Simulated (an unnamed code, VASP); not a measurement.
# ZnSiAs2 (I-42d): VASP beside the unnamed code, part 2 of 2

Wanted: the spread between two codes on one cell, functional and k mesh. The cell is taken from a series of runs on this material, whose earlier steps may have relaxed, scaled, displaced or heated it; both programs get it as it stands.

VASP 6.6.1 and the unnamed code.

So far: Set-up; the unnamed code: relaxation of cell and atoms, PBEsol; VASP: relaxation of cell and atoms, PBEsol.

## (3) VASP: relaxation of cell and atoms, PBEsol (continued)

Level of this step: PBEsol; plane waves and PAW (Zn, Si, As) (VASP).

Numbers of over 12 decimals in the logs are rounded to 6 here.

Parts of OUTCAR (step 3):

```text
ion  position               nearest neighbor table
   1  0.000  0.000  0.000-   6 2.45   5 2.45   7 2.45   8 2.45
   2  0.750  0.250  0.500-   8 2.45   7 2.45   6 2.45   5 2.45
   3  0.500  0.500  0.000-   5 2.37   6 2.37   8 2.37   7 2.37
   4  0.250  0.750  0.500-   6 2.37   7 2.37   8 2.37   5 2.37
   5  0.875  0.862  0.487-   3 2.37   4 2.37   1 2.45   2 2.45
   6  0.138  0.625  0.013-   3 2.37   4 2.37   1 2.45   2 2.45
   7  0.612  0.125  0.987-   4 2.37   3 2.37   2 2.45   1 2.45
   8  0.375  0.388  0.513-   3 2.37   4 2.37   2 2.45   1 2.45

  LATTYP: Found a body centered tetragonal cell.
 ALAT       =     5.6069620000
 C/A-ratio  =     1.9509103147

 Subroutine GETGRP returns: Found  8 space group operations
 (whereof  4 operations were pure point group operations)

The static configuration has the point symmetry S_4 .
 The point group associated with its full space group is D_2d.

 Found     40 irreducible k-points:

   k-points           NKPTS =     40   k-points in BZ     NKDIM =     40   number of bands    NBANDS=     34

   dimension x,y,z NGX =    50 NGY =   50 NGZ =   50
   dimension x,y,z NGXF=   100 NGYF=  100 NGZF=  100

   ENCUT  =  500.0 eV  36.75 Ry    6.06 a.u.  12.32 12.32 12.32*2*pi/ulx,y,z

   NELECT =      52.0000    total number of electrons

 k-points in reciprocal lattice and weights: Automatic mesh
   0.00000000  0.00000000  0.00000000       0.003
   0.14285714  0.00000000  0.00000000       0.023
   0.28571429  0.00000000 -0.00000000       0.023
   0.42857143 -0.00000000  0.00000000       0.023
   0.14285714  0.14285714 -0.00000000       0.023
   0.28571429  0.14285714 -0.00000000       0.047
   0.42857143  0.14285714  0.00000000       0.047
  -0.42857143  0.14285714 -0.00000000       0.047
  -0.28571429  0.14285714  0.00000000       0.047
[...]
-0.42857143  0.42857143  0.42857143       0.012
  -0.42857143 -0.42857143  0.42857143       0.006

 average (electrostatic) potential at core
       1 -35.2741       2 -35.2741       3 -86.0246       4 -86.0246       5 -50.3133
       6 -50.3133       7 -50.3133       8 -50.3133

 E-fermi :   4.2663

 k-point     1 :       0.0000    0.0000    0.0000
  band No.  band energies     occupation
    ...
     22       1.2781      2.00000
     23       1.2781      2.00000
     24       3.6227      2.00000
     25       3.6227      2.00000
     26       3.7522      2.00000
     27       4.7804      0.00000
     28       4.8479      0.00000
     29       5.3737      0.00000
     30       6.6789      0.00000
     31       6.6789      0.00000
    ...

 k-point     2 :       0.1429    0.0000    0.0000
  band No.  band energies     occupation
    ...
     22       1.2303      2.00000
     23       1.3469      2.00000
     24       2.6203      2.00000
     25       3.3215      2.00000
     26       3.5894      2.00000
     27       5.1751      0.00000
     28       5.6086      0.00000
     29       5.8114      0.00000
     30       6.5237      0.00000
     31       6.7480      0.00000
    ...

 k-point     3 :       0.2857    0.0000   -0.0000
  band No.  band energies     occupation
    ...
     22       1.0992      2.00000
     23       1.3429      2.00000
     24       1.8958      2.00000
     25       2.7184      2.00000
     26       3.2776      2.00000
     27       5.7877      0.00000
     28       6.1170      0.00000
     29       6.2194      0.00000
     30       6.5081      0.00000
     31       6.8784      0.00000
    ...

  Total        0.0046586      0.0046586      0.0309170      0.0000000      0.0000000      0.0000000
  in kB        0.0436171      0.0436171      0.2894669      0.0000000      0.0000000      0.0000000
  external PRESSURE =       0.1255671 kB  Pullay stress =       0.0000000 kB

  energy-cutoff  :      500.00
  volume of cell :      171.12
      direct lattice vectors                 reciprocal lattice vectors
    -2.797968727  2.797968727  5.464665304     0.000000000  0.178701068  0.091496912
     2.797968727 -2.797968727  5.464665304     0.178701068  0.000000000  0.091496912
     2.797968727  2.797968727 -5.464665304     0.178701068  0.178701068  0.000000000

 POSITION                                       TOTAL-FORCE (eV/Angst)
 -----------------------------------------------------------------------------------
     -0.00000      0.00000      0.00000        -0.000000      0.000000      0.000000
      0.00000      2.79797      2.73233        -0.000000      0.000000     -0.000000
      0.00000      0.00000      5.46467         0.000000      0.000000      0.000000
      2.79797      0.00000      2.73233         0.000000      0.000000     -0.000000
      1.34056      1.39898      6.83083        -0.000746      0.000000     -0.000000
      1.39898     -1.34056      4.09850         0.000000      0.000746      0.000000
      1.39898      4.13853     -1.36617         0.000000     -0.000746     -0.000000
      1.45741      1.39898      1.36617         0.000746      0.000000      0.000000
 -----------------------------------------------------------------------------------
    total drift:                               -0.000002     -0.000002     -0.000002

  FREE ENERGIE OF THE ION-ELECTRON SYSTEM (eV)
  ---------------------------------------------------
  free  energy   TOTEN  =       -36.4585324982 eV

  energy  without entropy=      -36.4585324982  energy(sigma->0) =      -36.45853250

 reached required accuracy - stopping structural energy minimisation

 total charge
# of ion       s       p       d       tot
------------------------------------------
    1        0.585   0.517   9.749  10.851
    2        0.585   0.517   9.749  10.851
    3        0.756   0.837   0.000   1.593
    4        0.756   0.837   0.000   1.593
    5        1.213   1.595   0.040   2.848
    6        1.213   1.595   0.040   2.848
    7        1.213   1.595   0.040   2.848
    8        1.213   1.595   0.040   2.848
--------------------------------------------------
tot          7.536   9.086  19.659  36.281

[... 3 further parts left out ...]
```

## (4) Comparison

Known differences besides the potentials themselves: the data sets hold 92 valence electrons in the unnamed code (on its default PAW (the set named soft_2) files) and 52 in VASP; the cutoff is 420 eV in the unnamed code and 500 eV in VASP; the unnamed code makes its cores anew for this functional, VASP keeps those of its PBE data sets; the unnamed code adds a Pulay correction to the stress that steers its cell, VASP none. Total energies have different zeros and are not compared.

The two programs side by side:

```csv
quantity,unnamed code,VASP,difference
volume (Å³),170.28,171.12,-0.49 %
"edge a after relaxation, in the typed setting (Å)",6.737,6.747,-0.15 %
```

## (5) Summary of results

```json
{
 "difference in volume (relaxation of cell and atoms, PBEsol)": "-0.49 %"
}
```

What this shows: The difference in volume is -0.49 % (relaxation of cell and atoms, PBEsol), within the 1.2 % picked in this series as the mark of a large difference, as far as the stopping tolerances let one tell. The data sets hold unlike numbers of valence electrons (92 in the unnamed code and 52 in VASP), so part of the differences may come from the potentials. Such differences can come from data sets, numerical settings and the points named under the comparisons, not from the functional's error against experiment.

Measured cost of the runs behind these results (cell relaxation, PBEsol, ZnSiAs2, 8 atoms, k-mesh 7×7×7), on shared hosts:

| program | cutoff | hardware | wall time |
| --- | --- | --- | --- |
| VASP | 500 eV | 2 MPI ranks of Intel Xeon Platinum 8488C (Sapphire Rapids) | not given |
| unnamed code | 420 eV | 1 thread of Arm Neoverse V1 | 2.1 min |

[Lines on the potential files, build, host, timing and source positions are cut from VASP's logs without a mark.]

[Logs are printed without paths, hosts, clocks, repeated set-up lines and the standing remarks that a program may print on its own settings, such as how far it seeks lower states.]

[Hosts, paths, dates, database ids (printed as entryN), source tags and the programs' standing remarks are cut or masked in the printed files.]

[VASP runs that did not converge can be left out without a line of their own.]
